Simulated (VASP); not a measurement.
# LuZn (Pm-3m) in VASP: a series of runs

The runs below take LuZn through single point, relaxation of cell and atoms, with PBEsol.

Everything below comes from runs of VASP 6.6.1. Logs are shortened: lines on timing, memory, paths and dates and some standing lists are left out, and cuts for length are marked.

## (1) The cell of the first run

It takes space group Pm-3m (No. 221, cubic). Conventional cell: a = 3.459 Å, b = 3.459 Å, c = 3.459 Å, α = 90.00°, β = 90.00°, γ = 90.00°. Within 3.9 Å of Lu (site symmetry m-3m) lie 8 Zn at 3.00 Å and 6 Lu at 3.46 Å. Within 3.9 Å of Zn (site symmetry m-3m) lie 8 Lu at 3.00 Å and 6 Zn at 3.46 Å.

## (2) Single point, PBEsol

File INCAR:

```
ALGO     = Normal         # electronic algorithm
EDIFF    = 1E-6           # SCF threshold, eV
ENCUT    = 600            # plane-wave cutoff, eV
GGA      = PS             # functional
GGA_COMPAT= F            
ISIF     = 2              # what is computed and relaxed
ISMEAR   = 1              # smearing method
LASPH    = T              # aspherical terms in the spheres
LCHARG   = F              # write CHGCAR
LREAL    = F              # projectors in reciprocal space
LWAVE    = F              # write WAVECAR
NBANDS   = 26             # bands
NELM     = 120            # most SCF steps
PREC     = Accurate       # precision mode
SIGMA    = 0.3            # smearing width, eV
```

File KPOINTS:

```
k-points
0
Gamma
  7 7 7
```

File POSCAR:

```
LuZn
1.0
    3.4590136626      0.0000000000      0.0000000000
    0.0000000000      3.4590136626      0.0000000000
    0.0000000000      0.0000000000      3.4590136626
Lu Zn
1 1
Direct
    0.0000000000      0.0000000000      0.0000000000
    0.5000000000      0.5000000000      0.5000000000
```

Potentials or basis: VASP PAW PBE potentials, release 64 (Lu, Zn).

On the command line:

```sh
cat potpaw_PBE.64/Lu/POTCAR potpaw_PBE.64/Zn/POTCAR > POTCAR
mpirun -np 1 vasp_std > vasp.out
```

OUTCAR:

```text
EDIFF = 1E-6
   ENCUT = 600
   GGA = PS
   ISIF = 2
   ISMEAR = 1
   LASPH = T
   LREAL = F
   NELM = 120
   PREC = Accurate

 ion  position               nearest neighbor table
   1  0.000  0.000  0.000-   2 3.00   2 3.00   2 3.00   2 3.00   2 3.00   2 3.00   2 3.00   2 3.00

   2  0.500  0.500  0.500-   1 3.00   1 3.00   1 3.00   1 3.00   1 3.00   1 3.00   1 3.00   1 3.00

  LATTYP: Found a simple cubic cell.
 ALAT       =     3.4590136626

  Lattice vectors:

 A1 = (   3.4590136626,   0.0000000000,   0.0000000000)
 A2 = (   0.0000000000,   3.4590136626,   0.0000000000)
 A3 = (   0.0000000000,   0.0000000000,   3.4590136626)

Analysis of symmetry for initial positions (statically):
=====================================================================
 Subroutine PRICEL returns:
 Original cell was already a primitive cell.

 Routine SETGRP: Setting up the symmetry group for a
 simple cubic supercell.

 Subroutine GETGRP returns: Found 48 space group operations
 (whereof 48 operations were pure point group operations)
 out of a pool of 48 trial point group operations.

The static configuration has the point symmetry O_h .

Analysis of symmetry for dynamics (positions and initial velocities):
=====================================================================
 Subroutine PRICEL returns:
 Original cell was already a primitive cell.

 Routine SETGRP: Setting up the symmetry group for a
 simple cubic supercell.

 Subroutine GETGRP returns: Found 48 space group operations
 (whereof 48 operations were pure point group operations)
 out of a pool of 48 trial point group operations.

The dynamic configuration has the point symmetry O_h .

 Subroutine INISYM returns: Found 48 space group operations
 (whereof 48 operations are pure point group operations),
 and found     1 'primitive' translations

----------------------------------------------------------------------------------------

                                     Primitive cell

  volume of cell :      41.3863

  direct lattice vectors                    reciprocal lattice vectors
     3.459013663  0.000000000  0.000000000     0.289099754  0.000000000  0.000000000
     0.000000000  3.459013663  0.000000000     0.000000000  0.289099754  0.000000000
     0.000000000  0.000000000  3.459013663     0.000000000  0.000000000  0.289099754

  length of vectors
     3.459013663  3.459013663  3.459013663     0.289099754  0.289099754  0.289099754

  position of ions in fractional coordinates (direct lattice)
     0.000000000  0.000000000  0.000000000
     0.500000000  0.500000000  0.500000000

  ion indices of the primitive-cell ions
   primitive index   ion index
                 1           1
                 2           2

----------------------------------------------------------------------------------------

 KPOINTS: k-points

Automatic generation of k-mesh.
 Grid dimensions read from file:
 generate k-points for:    7    7    7

 Generating k-lattice:

  Cartesian coordinates                     Fractional coordinates (reciprocal lattice)
     0.041299965  0.000000000  0.000000000     0.142857143  0.000000000  0.000000000
     0.000000000  0.041299965  0.000000000     0.000000000  0.142857143  0.000000000
     0.000000000  0.000000000  0.041299965     0.000000000  0.000000000  0.142857143

  Length of vectors
     0.041299965  0.041299965  0.041299965

  Shift w.r.t. Gamma in fractional coordinates (k-lattice)
     0.000000000  0.000000000  0.000000000

 Subroutine IBZKPT returns following result:
 ===========================================

 Found     20 irreducible k-points:

 Following reciprocal coordinates:
            Coordinates               Weight
  0.000000  0.000000  0.000000      1.000000
  0.142857  0.000000  0.000000      6.000000
  0.285714  0.000000  0.000000      6.000000
  0.428571  0.000000  0.000000      6.000000
  0.142857  0.142857  0.000000     12.000000
  0.285714  0.142857  0.000000     24.000000
[... 12 lines left out ...]
  0.428571  0.428571  0.285714     24.000000
[... 50 lines left out ...]
  band No.  band energies     occupation
      1     -53.6954      2.00000
      2     -24.4280      2.00000
      3     -24.2401      2.00000
      4     -24.2401      2.00000
      5      -4.5795      2.00000
      6      -4.5224      2.00000
[... 18 lines left out ...]
     25      11.1560      0.00000
     26      12.3468      0.00000

 k-point     4 :       0.4286    0.0000    0.0000
  band No.  band energies     occupation
      1     -53.6921      2.00000
      2     -24.5215      2.00000
      3     -24.2319      2.00000
      4     -24.2319      2.00000
      5      -4.5556      2.00000
      6      -4.4420      2.00000
[... 18 lines left out ...]
     25      13.0256      0.00000
     26      13.0779      0.00000

 k-point     5 :       0.1429    0.1429    0.0000
  band No.  band energies     occupation
      1     -53.6978      2.00000
      2     -24.3067      2.00000
      3     -24.3006      2.00000
      4     -24.2457      2.00000
      5      -4.7709      2.00000
      6      -4.5788      2.00000
[... 18 lines left out ...]
     25      10.3020      0.00000
     26      13.5947      0.00000

 k-point     6 :       0.2857    0.1429    0.0000
  band No.  band energies     occupation
      1     -53.6936      2.00000
      2     -24.4217      2.00000
      3     -24.2920      2.00000
      4     -24.2354      2.00000
      5      -4.5637      2.00000
      6      -4.5010      2.00000
[... 311 lines left out ...]
 k-point    17 :       0.2857    0.2857    0.2857
  band No.  band energies     occupation
      1     -53.6835      2.00000
      2     -24.3943      2.00000
      3     -24.3847      2.00000
      4     -24.3847      2.00000
      5      -4.5420      2.00000
      6      -4.4708      2.00000
[... 18 lines left out ...]
     25      10.8164      0.00000
     26      11.7739      0.00000

 k-point    18 :       0.4286    0.2857    0.2857
  band No.  band energies     occupation
      1     -53.6802      2.00000
      2     -24.4761      2.00000
      3     -24.3796      2.00000
      4     -24.3748      2.00000
      5      -4.5705      2.00000
      6      -4.4854      2.00000
[... 18 lines left out ...]
     25      11.9154      0.00000
     26      12.2303      0.00000

 k-point    19 :       0.4286    0.4286    0.2857
  band No.  band energies     occupation
      1     -53.6769      2.00000
      2     -24.4648      2.00000
      3     -24.4635      2.00000
      4     -24.3671      2.00000
      5      -4.5708      2.00000
      6      -4.4984      2.00000
[... 18 lines left out ...]
     25      10.4803      0.00000
     26      13.1540      0.00000

 k-point    20 :       0.4286    0.4286    0.4286
  band No.  band energies     occupation
      1     -53.6737      2.00000
      2     -24.4541      2.00000
      3     -24.4527      2.00000
      4     -24.4527      2.00000
      5      -4.5306      2.00000
      6      -4.5077      2.00000
[... 18 lines left out ...]
     25      10.1468      0.00000
     26      11.7650      0.00000

------------------------ aborting loop because EDIFF is reached ----------------------------------------

  FORCE on cell =-STRESS in cart. coord.  units (eV):
  Direction    XX          YY          ZZ          XY          YZ          ZX
  --------------------------------------------------------------------------------------
  -------------------------------------------------------------------------------------
  Total       -0.4251938     -0.4251938     -0.4251938      0.0000000      0.0000000      0.0000000
  in kB      -16.4604113    -16.4604113    -16.4604113      0.0000000      0.0000000      0.0000000
  external PRESSURE =     -16.4604113 kB  Pullay stress =       0.0000000 kB

 VOLUME and BASIS-vectors are now :
 -----------------------------------------------------------------------------
  energy-cutoff  :      600.00
  volume of cell :       41.39
      direct lattice vectors                 reciprocal lattice vectors
     3.459013663  0.000000000  0.000000000     0.289099754  0.000000000  0.000000000
     0.000000000  3.459013663  0.000000000     0.000000000  0.289099754  0.000000000
     0.000000000  0.000000000  3.459013663     0.000000000  0.000000000  0.289099754

 POSITION                                       TOTAL-FORCE (eV/Angst)
 -----------------------------------------------------------------------------------
      0.00000      0.00000      0.00000         0.000000      0.000000      0.000000
      1.72951      1.72951      1.72951         0.000000      0.000000      0.000000
 -----------------------------------------------------------------------------------
    total drift:                               -0.000000      0.000000      0.000000

  FREE ENERGIE OF THE ION-ELECTRON SYSTEM (eV)
  ---------------------------------------------------
  free  energy   TOTEN  =        -7.2200752961 eV

  energy  without entropy=       -7.2140746679  energy(sigma->0) =       -7.21807509
```

Wall time 25 s (1 thread of Intel Xeon 8481C, shared host); peak memory 0.18 GiB.

Results:

* Free energy: -7.2201 eV
* Pressure: -1.6 GPa
* Band gap on the k mesh: zero (an odd number of electrons rules out a gap without spin polarisation)

Levels at points of the mesh, in eV from the Fermi level:
| k point | band 16 | band 17 | band 18 | band 19 | band 20 | band 21 |
| --- | --- | --- | --- | --- | --- | --- |
| (0.00, 0.00, 0.00) | -5.02 | -5.00 | 0.10 | 0.10 | 5.01 | 5.01 |

Caveat: the PAW data sets were made with another functional, which shifts forces and pressure a little; spin-orbit coupling is left out, which moves the levels of the heavy elements.

## (3) Relaxation of cell and atoms, PBEsol, target pressure 5 GPa, at which the enthalpy is minimised

This run uses another cell than the first one, of 21.27 Å³/atom.

File INCAR:

```
PREC = Accurate
ENCUT = 600
EDIFF = 1E-7
ISMEAR = 1
SIGMA = 0.3
LREAL = False
LASPH = True
NELM = 120
ALGO = Normal
ISIF = 3
LWAVE = False
LCHARG = False
GGA = PS
IBRION = 2
NSW = 80
EDIFFG = -0.001
PSTRESS = 50.0
GGA_COMPAT = False
NELMIN = 4
```

File KPOINTS:

```
Automatic mesh
0
Gamma
  7 7 7
```

File POSCAR:

```
LuZn
1.0
    3.4910000000      0.0000000000      0.0000000000
    0.0000000000      3.4910000000      0.0000000000
    0.0000000000      0.0000000000      3.4910000000
Lu Zn
1 1
Direct
    0.0000000000      0.0000000000      0.0000000000
    0.5000000000      0.5000000000      0.5000000000
```

Potentials or basis: VASP PAW PBE potentials, release 64 (Lu, Zn).

On the command line:

```sh
cat potpaw_PBE.64/Lu/POTCAR potpaw_PBE.64/Zn/POTCAR > POTCAR
mpirun -np 1 vasp_std > vasp.out
```

Wall time 5.2 min (1 thread of Intel Xeon (Emerald Rapids), shared host); peak memory 0.19 GiB.

The run converged. Its results:

```yaml
Free_energy: -7.1912 eV
Relaxed_volume: 19.08 Å³/atom
Relaxed_cell: a = 3.367 Å, b = 3.367 Å, c = 3.367 Å, α = 90.00°, β = 90.00°, γ = 90.00°
Space_group_after_relaxing_to_0.1_Å: Pm-3m (No. 221)
Energy_change_on_relaxing_the_run_minimises_the_enthalpy: +5.3 meV/atom
Ionic_steps: 18
Pressure_after_relaxing: 5.0 GPa
Band_gap_on_the_k_mesh: zero (an odd number of electrons rules out a gap without spin polarisation)
```

The path:
```
step  energy change (eV)  largest force (eV/Å)  pressure (GPa)  volume (Å³)
   1              0.0000                0.0000           -3.43        42.55
   2              0.1172                0.0000           11.23        36.02
   3              0.0105                0.0000            5.01        38.17
   4              0.0080                0.0000            4.81        38.25
   5              0.0080                0.0000            4.77        38.25
   6              0.0082                0.0000            4.80        38.24
   7              0.0083                0.0000            4.79        38.24
   8              0.0083                0.0000            4.80        38.24
   9              0.0083                0.0000            4.79        38.24
  10              0.0083                0.0000            4.79        38.24
  11              0.0084                0.0000            4.80        38.24
  12              0.0085                0.0000            4.80        38.24
  13              0.0087                0.0000            4.84        38.23
  14              0.0092                0.0000            4.87        38.21
  15              0.0101                0.0000            4.94        38.18
  16              0.0121                0.0000            5.10        38.12
  17              0.0109                0.0000            5.03        38.16
  18              0.0107                0.0000            5.00        38.17
```

Final structure:
```yaml
crystal:
  lattice:
    - [3.36686, 0.00000, 0.00000]
    - [0.00000, 3.36686, 0.00000]
    - [0.00000, 0.00000, 3.36686]
  atoms:
    - { symbol: Lu, position: [0.00000, 0.00000, 0.00000] }
    - { symbol: Zn, position: [0.50000, 0.50000, 0.50000] }
```

Levels at points of the mesh, in eV from the Fermi level:
```
           k point  band 14  band 15  band 16  band 17  band 18  band 19  band 20  band 21  band 22
(0.00, 0.00, 0.00)    -4.83    -4.83    -4.83    -4.80     0.05     0.05     5.41     5.41     5.41
```

Caveat: the cell is relaxed towards a set pressure, so the run minimises the enthalpy, not the energy; the PAW data sets were made with another functional, which shifts forces and pressure a little; spin-orbit coupling is left out, which moves the levels of the heavy elements.

## (4) Relaxation of cell and atoms, PBEsol, target pressure -2 GPa, at which the enthalpy is minimised

This run uses another cell than the first one, of 21.27 Å³/atom.

File INCAR:

```
SYSTEM = LuZn
ALGO     = Normal         ! electronic algorithm
EDIFF    = 1E-7           ! SCF threshold, eV
EDIFFG   = -0.001         ! ionic threshold
ENCUT    = 600            ! plane-wave cutoff, eV
GGA      = PS             ! functional
GGA_COMPAT= .FALSE.      
IBRION   = 2              ! ionic algorithm
ISIF     = 3              ! what is computed and relaxed
ISMEAR   = 1              ! smearing method
LASPH    = .TRUE.         ! aspherical terms in the spheres
LCHARG   = .FALSE.        ! write CHGCAR
LREAL    = .FALSE.        ! projectors in reciprocal space
LWAVE    = .FALSE.        ! write WAVECAR
NELM     = 120            ! most SCF steps
NELMIN   = 4            
NSW      = 80             ! ionic steps
PREC     = Accurate       ! precision mode
PSTRESS  = -20.0        
SIGMA    = 0.3            ! smearing width, eV
```

File KPOINTS:

```
k-points
0
G
  7 7 7
  0 0 0
```

POSCAR is that of step 3.

On the command line:

```sh
cat potpaw_PBE.64/Lu/POTCAR potpaw_PBE.64/Zn/POTCAR > POTCAR
mpirun -np 1 vasp_std > vasp.out
```

It took 5.1 min on 1 thread of Intel Xeon 8481C, shared host; peak memory 0.19 GiB.

It converged, with:

```yaml
Free_energy: -7.2177 eV
Relaxed_volume: 20.81 Å³/atom
Relaxed_cell: a = 3.466 Å, b = 3.466 Å, c = 3.466 Å, α = 90.00°, β = 90.00°, γ = 90.00°
Space_group_after_relaxing_to_0.1_Å: Pm-3m (No. 221)
Energy_change_on_relaxing_the_run_minimises_the_enthalpy: -7.9 meV/atom
Ionic_steps: 26
Pressure_after_relaxing: -2.0 GPa
Band_gap_on_the_k_mesh: zero (an odd number of electrons rules out a gap without spin polarisation)
```

The path:
```
step  energy change (eV)  largest force (eV/Å)  pressure (GPa)  volume (Å³)
   1              0.0000                0.0000           -3.43        42.55
   2             -0.0185                0.0000           -1.64        41.39
   3             -0.0160                0.0000           -1.96        41.61
   4             -0.0156                0.0000           -2.01        41.63
   5             -0.0156                0.0000           -2.04        41.63
   6             -0.0156                0.0000           -2.04        41.63
   7             -0.0156                0.0000           -2.04        41.63
   8             -0.0156                0.0000           -2.04        41.63
   9             -0.0156                0.0000           -2.04        41.63
  10             -0.0156                0.0000           -2.04        41.63
  11             -0.0156                0.0000           -2.04        41.63
  12             -0.0156                0.0000           -2.04        41.63
  13             -0.0156                0.0000           -2.04        41.63
  14             -0.0156                0.0000           -2.04        41.63
  15             -0.0156                0.0000           -2.04        41.63
  16             -0.0157                0.0000           -2.04        41.63
  17             -0.0157                0.0000           -2.04        41.63
  18             -0.0157                0.0000           -2.03        41.63
  19             -0.0158                0.0000           -2.03        41.62
  20             -0.0159                0.0000           -2.02        41.61
  21             -0.0161                0.0000           -1.97        41.59
  22             -0.0160                0.0000           -1.98        41.61
  23             -0.0159                0.0000           -1.95        41.61
  24             -0.0159                0.0000           -1.98        41.61
  25             -0.0159                0.0000           -1.98        41.62
  26             -0.0158                0.0000           -2.00        41.62
```

Final structure:
```xyz
2
Lattice="3.4656 0.0000 0.0000 0.0000 3.4656 0.0000 0.0000 0.0000 3.4656" Properties=species:S:1:pos:R:3 pbc="T T T"
Lu    0.0000    0.0000    0.0000
Zn    1.7328    1.7328    1.7328
```

Levels at points of the mesh, in eV from the Fermi level:
| k point | band 15 | band 16 | band 17 | band 18 | band 19 | band 20 | band 21 | band 22 |
| --- | --- | --- | --- | --- | --- | --- | --- | --- |
| (0.00, 0.00, 0.00) | -5.03 | -5.03 | -5.01 | 0.10 | 0.10 | 4.98 | 4.98 | 4.98 |

Caveat: the cell is relaxed towards a set pressure, so the run minimises the enthalpy, not the energy; the PAW data sets were made with another functional, which shifts forces and pressure a little; spin-orbit coupling is left out, which moves the levels of the heavy elements.

## (5) Overview

```tsv
task	cell	gap on the mesh (eV)	pressure (GPa)
single point	a = 3.459 Å, 2 atoms	none	-1.6
relaxation of cell and atoms	relaxed to 5 GPa from a = 3.491 Å, 2 atoms	none	5.0
relaxation of cell and atoms	relaxed to -2 GPa from a = 3.491 Å, 2 atoms	none	-2.0
```

Alike in all rows: level PBEsol; potentials or basis VASP PAW PBE potentials, release 64 (Lu, Zn); no spin polarisation; k mesh 7 × 7 × 7; cutoff (eV) 600; smearing methfessel-paxton 0.3 eV.

Caveats: the PAW data sets were made with another functional, which shifts forces and pressure a little; spin-orbit coupling is left out, which moves the levels of the heavy elements; the cell is relaxed towards a set pressure, so the run minimises the enthalpy, not the energy (at least some runs).

Total energies depend on the potentials used, so only differences within one code and one set of settings carry meaning.
